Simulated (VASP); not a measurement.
# K7Be2P4 (a cell with a defect) in VASP: notebook

Runs on K7Be2P4 (a cell with a defect). Level: PBE. Tasks: single point.

Program: VASP 6.6.1. These are calculated values, not measurements. Logs are shortened: lines on timing, memory, paths and dates and some standing lists are left out, and cuts for length are marked.

## Step 1: Starting point

The cell holds a defect, 13 atoms: a = 5.618 Å, b = 11.235 Å, c = 9.025 Å, α = 108.13°, β = 90.00°, γ = 120.00°.

## Step 2: Single point, PBE

File INCAR:

```
PREC = Accurate
ENCUT = 520
EDIFF = 1E-6
ISMEAR = 1
SIGMA = 0.15
LREAL = F
LASPH = T
NELM = 60
ALGO = Normal
ISIF = 2
LWAVE = F
LCHARG = T
GGA = PE
LELF = T
LVHAR = T
NBANDS = 56
```

File KPOINTS:

```
Automatic mesh
0
Gamma
  3 2 2
```

File POSCAR:

```
K7Be2P4
1.0
    5.6175939400      0.0000000000      0.0000000000
   -5.6175939400      9.7299581100     -0.0000019300
    0.0000000000     -3.2433177000      8.4216966400
P K Be
4 7 2
Direct
    0.1257274996      0.0942469401      0.2527173885
    0.8834736628      0.4099607980      0.7407946472
    0.0761883464      0.5519117661      0.2064603060
    0.9017932212      0.9397357998      0.7864215605
    0.4029998854      0.3864709229      0.1300868213
    0.6077412169      0.1262694286      0.8897127935
    0.1787725465      0.1944984963      0.6254334014
    0.8210558004      0.2973997598      0.3713805790
    0.4003911817      0.8732354329      0.1650951993
    0.5984440387      0.6249169382      0.8450466112
    0.0864596178      0.7460966509      0.5404857993
    0.0103178274      0.0121296351      0.0199246103
   -0.0160866043      0.4858882679     -0.0260999739
```

Potentials or basis: VASP PAW PBE potentials, release 64 (P, K_sv, Be).

Command:

```bash
$ cat potpaw_PBE.64/P/POTCAR potpaw_PBE.64/K_sv/POTCAR potpaw_PBE.64/Be/POTCAR > POTCAR
$ mpirun -np 1 vasp_std > vasp.out
```

OUTCAR:

```text
PREC = Accurate
   ENCUT = 520
   EDIFF = 1E-6
   ISMEAR = 1
   LREAL = F
   LASPH = T
   NELM = 60
   ISIF = 2
   GGA = PE

 ion  position               nearest neighbor table
   1  0.126  0.094  0.253-  12 1.97   7 3.16   8 3.34
   2  0.883  0.410  0.741-  13 1.97   8 3.13
   3  0.076  0.552  0.206-  13 1.97  11 3.10   5 3.15   5 3.23   9 3.28   8 3.32
   4  0.902  0.940  0.786-  12 1.98  11 3.16   6 3.20  10 3.29   7 3.30
   5  0.403  0.386  0.130-   3 3.15   3 3.23   6 3.74   8 3.81
   6  0.608  0.126  0.890-   4 3.20   5 3.74
   7  0.179  0.194  0.625-   1 3.16   4 3.30
   8  0.821  0.297  0.371-   2 3.13   3 3.32   1 3.34   5 3.81
   9  0.400  0.873  0.165-   3 3.28
  10  0.598  0.625  0.845-   4 3.29
  11  0.086  0.746  0.540-   3 3.10   4 3.16
  12  0.010  0.012  0.020-   1 1.97   4 1.98
  13  0.984  0.486  0.974-   3 1.97   2 1.97

  LATTYP: Found a simple monoclinic cell.
 ALAT       =     9.0246376104
 B/A-ratio  =     0.6224730768
 C/A-ratio  =     1.0781549941
 COS(beta)  =    -0.3593849981

  Lattice vectors:

 A1 = (   0.0000000000,  -3.2433177000,   8.4216966400)
 A2 = (   5.6175939400,   0.0000000000,   0.0000000000)
 A3 = (   0.0000000000,   9.7299581100,  -0.0000019300)

Analysis of symmetry for initial positions (statically):
=====================================================================
 Subroutine PRICEL returns:
 Original cell was already a primitive cell.

 Routine SETGRP: Setting up the symmetry group for a
 simple monoclinic supercell.

 Subroutine GETGRP returns: Found  1 space group operations
 (whereof  1 operations were pure point group operations)
 out of a pool of  4 trial point group operations.

The static configuration has the point symmetry C_1 .

Analysis of symmetry for dynamics (positions and initial velocities):
=====================================================================
 Subroutine PRICEL returns:
 Original cell was already a primitive cell.

 Routine SETGRP: Setting up the symmetry group for a
 simple monoclinic supercell.

 Subroutine GETGRP returns: Found  1 space group operations
 (whereof  1 operations were pure point group operations)
 out of a pool of  4 trial point group operations.

The dynamic configuration has the point symmetry C_1 .

 Subroutine INISYM returns: Found  1 space group operations
 (whereof  1 operations are pure point group operations),
 and found     1 'primitive' translations

----------------------------------------------------------------------------------------

                                     Primitive cell

  volume of cell :     460.3211

  direct lattice vectors                    reciprocal lattice vectors
     5.617593940  0.000000000  0.000000000     0.178012154  0.102775373  0.039580289
    -5.617593940  9.729958110 -0.000001930     0.000000000  0.102775373  0.039580289
     0.000000000 -3.243317700  8.421696640     0.000000000  0.000000024  0.118740928

  length of vectors
     5.617593940 11.235187871  9.024637610     0.209326787  0.110133449  0.118740928

  position of ions in fractional coordinates (direct lattice)
     0.125727500  0.094246940  0.252717389
     0.883473663  0.409960798  0.740794647
     0.076188346  0.551911766  0.206460306
     0.901793221  0.939735800  0.786421561
     0.402999885  0.386470923  0.130086821
     0.607741217  0.126269429  0.889712794
     0.178772546  0.194498496  0.625433401
     0.821055800  0.297399760  0.371380579
     0.400391182  0.873235433  0.165095199
     0.598444039  0.624916938  0.845046611
     0.086459618  0.746096651  0.540485799
     0.010317827  0.012129635  0.019924610
     0.983913396  0.485888268  0.973900026

  ion indices of the primitive-cell ions
   primitive index   ion index
                 1           1
                 2           2
                 3           3
                 4           4
                 5           5
                 6           6
                 7           7
                 8           8
                 9           9
                10          10
                11          11
                12          12
                13          13

----------------------------------------------------------------------------------------

 KPOINTS: Automatic mesh

Automatic generation of k-mesh.
 Grid dimensions read from file:
 generate k-points for:    3    2    2

 Generating k-lattice:

  Cartesian coordinates                     Fractional coordinates (reciprocal lattice)
     0.059337385  0.034258458  0.013193430     0.333333333 -0.000000000 -0.000000000
     0.000000000  0.051387687  0.019790145     0.000000000  0.500000000  0.000000000
     0.000000000  0.000000012  0.059370464     0.000000000  0.000000000  0.500000000

  Length of vectors
     0.069775596  0.055066725  0.059370464

  Shift w.r.t. Gamma in fractional coordinates (k-lattice)
     0.000000000  0.000000000  0.000000000

 -----------------------------------------------------------------------------
|                                                                             |
|           W    W    AA    RRRRR   N    N  II  N    N   GGGG   !!!           |
|           W    W   A  A   R    R  NN   N  II  NN   N  G    G  !!!           |
|           W    W  A    A  R    R  N N  N  II  N N  N  G       !!!           |
|           W WW W  AAAAAA  RRRRR   N  N N  II  N  N N  G  GGG   !            |
|           WW  WW  A    A  R   R   N   NN  II  N   NN  G    G                |
|           W    W  A    A  R    R  N    N  II  N    N   GGGG   !!!           |
|                                                                             |
|     Your reciprocal lattice and k-lattice belong to different lattice       |
|     classes:                                                                |
|                                                                             |
|        The reciprocal lattice is simple monoclinic,                         |
|        whereas your k-lattice is triclinic.                                 |
|                                                                             |
|     Results are often still useful ...                                      |
|                                                                             |
 -----------------------------------------------------------------------------

 WARNING: IBZKPT: internal override: KBLOWUP is changed to .FALSE.
      ... skipping the blow-up phase ...

 Subroutine IBZKPT returns following result:
 ===========================================

 Found      8 irreducible k-points:

 Following reciprocal coordinates:
            Coordinates               Weight
  0.000000  0.000000  0.000000      1.000000
  0.333333  0.000000 -0.000000      2.000000
  0.000000  0.500000  0.000000      1.000000
  0.333333  0.500000 -0.000000      2.000000
  0.000000  0.000000  0.500000      1.000000
  0.333333  0.000000  0.500000      2.000000
  0.000000  0.500000  0.500000      1.000000
  0.333333  0.500000  0.500000      2.000000
   k-points           NKPTS =      8   k-points in BZ     NKDIM =      8   number of bands    NBANDS=     56
   number of dos      NEDOS =    301   number of ions     NIONS =     13
   total plane-waves  NPLWV = 246960
   dimension x,y,z NGX =    42 NGY =   84 NGZ =   70
   dimension x,y,z NGXF=    84 NGYF=  168 NGZF=  140
   ions per type =               4   7   2
   NGX,Y,Z   is equivalent  to a cutoff of  12.43, 12.43, 12.89 a.u.
   NGXF,Y,Z  is equivalent  to a cutoff of  24.86, 24.86, 25.79 a.u.
 SYSTEM =  unknown system
   PREC   = accura    normal or accurate (medium, high low for compatibility)
   ISTART =      0    job   : 0-new  1-cont  2-samecut
   ICHARG =      2    charge: 1-file 2-atom 10-const
   ISPIN  =      1    spin polarized calculation?
   LNONCOLLINEAR =      F non collinear calculations
   LSORBIT =      F    spin-orbit coupling
   LASPH  =      T    aspherical Exc in radial PAW
   ENCUT  =  520.0 eV  38.22 Ry    6.18 a.u.  10.45 20.89 16.78*2*pi/ulx,y,z
   NELM   =     60;   NELMIN=  2; NELMDL= -5     # of ELM steps
   EDIFF  = 0.1E-05   stopping-criterion for ELM
   LREAL  =      F    real-space projection
   EDIFFG = 0.1E-04   stopping-criterion for IOM
   NSW    =      0    number of steps for IOM
   IBRION =     -1    ionic relax: 0-MD 1-quasi-New 2-CG
   NFREE  =      0    steps in history (QN), initial steepest desc. (CG)
   ISIF   =      2    stress and relaxation
   ISYM   =      2    0-nonsym 1-usesym 2-fastsym
   POTIM  = 0.5000    time-step for ionic-motion
   TEBEG  =    0.0;   TEEND  =   0.0 temperature during run
   PSTRESS=    0.0 pullay stress
   NELECT =      87.0000    total number of electrons
   NUPDOWN=      -1.0000    fix difference up-down
   EMIN   =  10.00;   EMAX   =-10.00  energy-range for DOS
   EFERMI =   0.00;   METHOD = LEGACY
   ISMEAR =     1;   SIGMA  =   0.15  broadening in eV -4-tet -1-fermi 0-gaus
   EFERMI_NEDOS =   21; number of points for ismear=-14 and -15
   IALGO  =     38    algorithm
   IMIX   =      4    mixing-type and parameters
     AMIX     =   0.40;   BMIX     =  1.00
     AMIX_MAG =   1.60;   BMIX_MAG =  1.00
  volume/ion in A,a.u.               =      35.41       238.95
  Fermi-wavevector in a.u.,A,eV,Ry     =   0.939495  1.775387 12.009184  0.882650
  Thomas-Fermi vector in A             =   2.066812
   LORBIT       =      0    0 simple, 1 ext, 2 COOP (PROOUT), +10 PAW based schemes
   GGA     = PE    functional components
   LHFCALC =     F    Hartree Fock is set to
   AEXX    =    0.0000 exact exchange contribution
   IVDW    =     0    specifies the selected vdW correction
   LEPSILON=     F    determine dielectric tensor
   LRPA    =     F    only Hartree local field effects (RPA)
 non-spin polarized calculation
 Methfessel and Paxton  Order N= 1 SIGMA  =   0.15
  energy-cutoff  :      520.00
  volume of cell :      460.32
 maximum number of plane-waves:     12430
 NGX is ok and might be reduce to    42
   NGX = 21   NGY = 41   NGZ = 33

 number of electron      87.0000001 magnetization

 Free energy of the ion-electron system (eV)
  ---------------------------------------------------
  ext. energy  EPLUGINS =         0.00000000
  ---------------------------------------------------
  free energy    TOTEN  =       -39.99292134 eV

  energy without entropy =      -39.95012087  energy(sigma->0) =      -39.97865452

 E-fermi :   0.2278     XC(G=0):  -6.9701

 val. band max:        0.2271458685   @ k =   0.3333   0.0000   0.5000
 cond. band min:       0.2441385451   @ k =   0.0000   0.0000   0.0000
 fundamental gap:      0.0169926766
 Fermi energy:         0.2278110638

 k-point     1 :       0.0000    0.0000    0.0000
  band No.  band energies     occupation
      1     -30.3954      2.00000
      2     -30.1922      2.00000
      3     -30.1737      2.00000
      4     -30.0691      2.00000
      5     -29.9658      2.00000
      6     -29.9139      2.00000
[... 47 lines left out ...]
     54       4.1632      0.00000
     55       4.8467      0.00000

 k-point     2 :       0.3333    0.0000   -0.0000
  band No.  band energies     occupation
      1     -30.3954      2.00000
      2     -30.1916      2.00000
      3     -30.1741      2.00000
      4     -30.0683      2.00000
      5     -29.9654      2.00000
      6     -29.9133      2.00000
[... 47 lines left out ...]
     54       4.3657      0.00000
     55       4.7757      0.00000
[... 288 lines left out ...]
     54       4.2390      0.00000
     55       4.5982      0.00000

 k-point     8 :       0.3333    0.5000    0.5000
  band No.  band energies     occupation
      1     -30.3954      2.00000
      2     -30.1916      2.00000
      3     -30.1741      2.00000
      4     -30.0682      2.00000
      5     -29.9654      2.00000
      6     -29.9134      2.00000
[... 47 lines left out ...]
     54       4.2198      0.00000
     55       4.8482      0.00000
 [bands above 55 left out]

------------------------ aborting loop because EDIFF is reached ----------------------------------------

  FORCE on cell =-STRESS in cart. coord.  units (eV):
  Direction    XX          YY          ZZ          XY          YZ          ZX
  --------------------------------------------------------------------------------------
  -------------------------------------------------------------------------------------
  Total       -0.4591881      0.0970252      3.5370062      0.0324925      0.0722609     -0.6081755
  in kB       -1.5982339      0.3377025     12.3107789      0.1130923      0.2515088     -2.1167942
  external PRESSURE =       3.6834158 kB  Pullay stress =       0.0000000 kB

 VOLUME and BASIS-vectors are now :
 -----------------------------------------------------------------------------
  energy-cutoff  :      520.00
  volume of cell :      460.32
      direct lattice vectors                 reciprocal lattice vectors
     5.617593940  0.000000000  0.000000000     0.178012154  0.102775373  0.039580289
    -5.617593940  9.729958110 -0.000001930     0.000000000  0.102775373  0.039580289
     0.000000000 -3.243317700  8.421696640     0.000000000  0.000000024  0.118740928

 POSITION                                       TOTAL-FORCE (eV/Angst)
 -----------------------------------------------------------------------------------
      0.17685      0.09738      2.12831         0.010177      0.013401     -0.012733
      2.66000      1.58627      6.23875        -0.025594      0.025225     -0.032638
     -2.67242      4.70046      1.73875        -0.027071      0.004505      0.018602
     -0.21315      6.59297      6.62300        -0.035014     -0.013617     -0.064834
      0.09285      3.33843      1.09555        -0.013662      0.019879      0.021276
      2.70471     -1.65703      7.49289        -0.014642      0.012023      0.023134
     -0.08834     -0.13602      5.26721         0.001460     -0.014991     -0.010673
      2.94169      1.68918      3.12765        -0.010026      0.000552     -0.022529
     -2.65625      7.96109      1.39038        -0.022114     -0.003299      0.012323
     -0.14871      3.33966      7.11673        -0.004424     -0.004449      0.000922
     -3.70557      5.50652      4.55181         0.174133     -0.056654      0.111013
     -0.01018      0.05340      0.16780        -0.020017     -0.003169     -0.043394
      2.79770      1.56901      8.20189        -0.013206      0.020594     -0.000470
 -----------------------------------------------------------------------------------
    total drift:                                0.000116     -0.000076      0.000015

  FREE ENERGIE OF THE ION-ELECTRON SYSTEM (eV)
  ---------------------------------------------------
  free  energy   TOTEN  =       -39.9929213444 eV

  energy  without entropy=      -39.9501208734  energy(sigma->0) =      -39.97865452
```

Run time: 3.9 min. Hardware: 1 thread of Intel Xeon 6975P-C (Granite Rapids), shared host; peak memory 0.61 GiB.

What came out:

| Property | Result |
| --- | --- |
| Free energy | -39.9929 eV |
| Pressure | 0.4 GPa |
| Largest force | 0.214 eV/Å |
| Band gap on the k mesh | none (metal or under the smearing width) |

Forces on the atoms (eV/Å):
```
P    0.010  0.013 -0.013
P   -0.026  0.025 -0.033
P   -0.027  0.005  0.019
P   -0.035 -0.014 -0.065
K   -0.014  0.020  0.021
K   -0.015  0.012  0.023
K    0.001 -0.015 -0.011
K   -0.010  0.001 -0.023
K   -0.022 -0.003  0.012
K   -0.004 -0.004  0.001
K    0.174 -0.057  0.111
Be  -0.020 -0.003 -0.043
Be  -0.013  0.021  0.000
```

Stress tensor (GPa, compression positive):
```
-0.16  0.01 -0.21
 0.01  0.03  0.03
-0.21  0.03  1.23
```

Caveat: the k mesh is coarse (spacing up to 0.44 Å⁻¹), so the values aren't converged.

## Step 3: Single point, PBE

INCAR: that of step 2 with these lines changed.

```diff
@@ -2,3 +2,3 @@
 ENCUT = 520
-EDIFF = 1E-6
+EDIFF = 1E-7
 ISMEAR = 1
@@ -8,3 +8,3 @@
 NELM = 60
-ALGO = Normal
+ALGO = Fast
 ISIF = 2
```

File KPOINTS:

```
regular mesh
0
Gamma
  3 2 2
```

File POSCAR:

```
K7Be2P4
1.0
    5.6175939400      0.0000000000      0.0000000000
   -5.6175939400      9.7299581100     -0.0000019300
    0.0000000000     -3.2433177000      8.4216966400
P K Be
4 7 2
Direct
    0.1273165413      0.0912920436      0.2572516286
    0.8740169026      0.4096875068      0.7437326537
    0.0911071034      0.5542920591      0.2089112378
    0.9100993092      0.9467384829      0.7920851477
    0.4005588527      0.3794515955      0.1192202445
    0.6006866389      0.1215096054      0.8817268719
    0.1761737839      0.1997053886      0.6280670762
    0.8250671285      0.3012275574      0.3729176810
    0.4040293960      0.8738844671      0.1599893399
    0.5972759477      0.6270931615      0.8407696825
    0.0010453351      0.7507513560      0.5005030018
    0.0139157422      0.0135878438      0.0246461058
   -0.0125660218      0.4874514288     -0.0236597289
```

Potentials or basis: VASP PAW PBE potentials, release 64 (P, K_sv, Be).

Command:

```bash
$ cat potpaw_PBE.64/P/POTCAR potpaw_PBE.64/K_sv/POTCAR potpaw_PBE.64/Be/POTCAR > POTCAR
$ mpirun -np 1 vasp_std > vasp.out
```

It took 7.3 min on 1 thread of Intel Xeon 6975P-C (Granite Rapids), shared host; peak memory 0.62 GiB.

Results (log left out):

- Free energy: -39.9107 eV
- Pressure: 0.4 GPa
- Largest force: 0.010 eV/Å
- Band gap on the k mesh: none (metal or under the smearing width)

Forces in eV/Å, atoms in the order of the input:
```
P    0.001  0.003  0.000
P   -0.001 -0.004  0.000
P   -0.002  0.004  0.008
P    0.002 -0.005 -0.008
K    0.008 -0.001 -0.003
K   -0.008  0.003  0.004
K    0.004 -0.002  0.001
K   -0.004  0.003 -0.001
K    0.001 -0.002  0.001
K   -0.001  0.001 -0.001
K    0.000 -0.001 -0.001
Be   0.003  0.000 -0.004
Be  -0.003 -0.001  0.004
```

Stress tensor (GPa, compression positive):
```
-0.10  0.00 -0.28
 0.00  0.06  0.06
-0.28  0.06  1.31
```

Levels at points of the mesh, in eV from the Fermi level:
```csv
k point,band 39,band 40,band 41,band 42,band 43,band 44,band 45,band 46,band 47,band 48
"(0.00, 0.00, 0.00)",-0.81,-0.77,-0.54,-0.09,-0.04,0.03,1.24,2.60,2.85,3.15
"(0.00, 0.50, 0.00)",-0.82,-0.76,-0.37,-0.24,-0.07,0.01,2.09,2.22,2.82,3.11
"(0.00, 0.00, 0.50)",-0.82,-0.73,-0.49,-0.07,-0.06,-0.02,2.09,2.28,2.51,2.86
"(0.00, 0.50, 0.50)",-0.79,-0.77,-0.36,-0.22,-0.09,0.00,2.44,2.58,2.75,2.93
```

Caveat: the k mesh is coarse (spacing up to 0.44 Å⁻¹), so the values aren't converged.

[end of part 1 of 2]
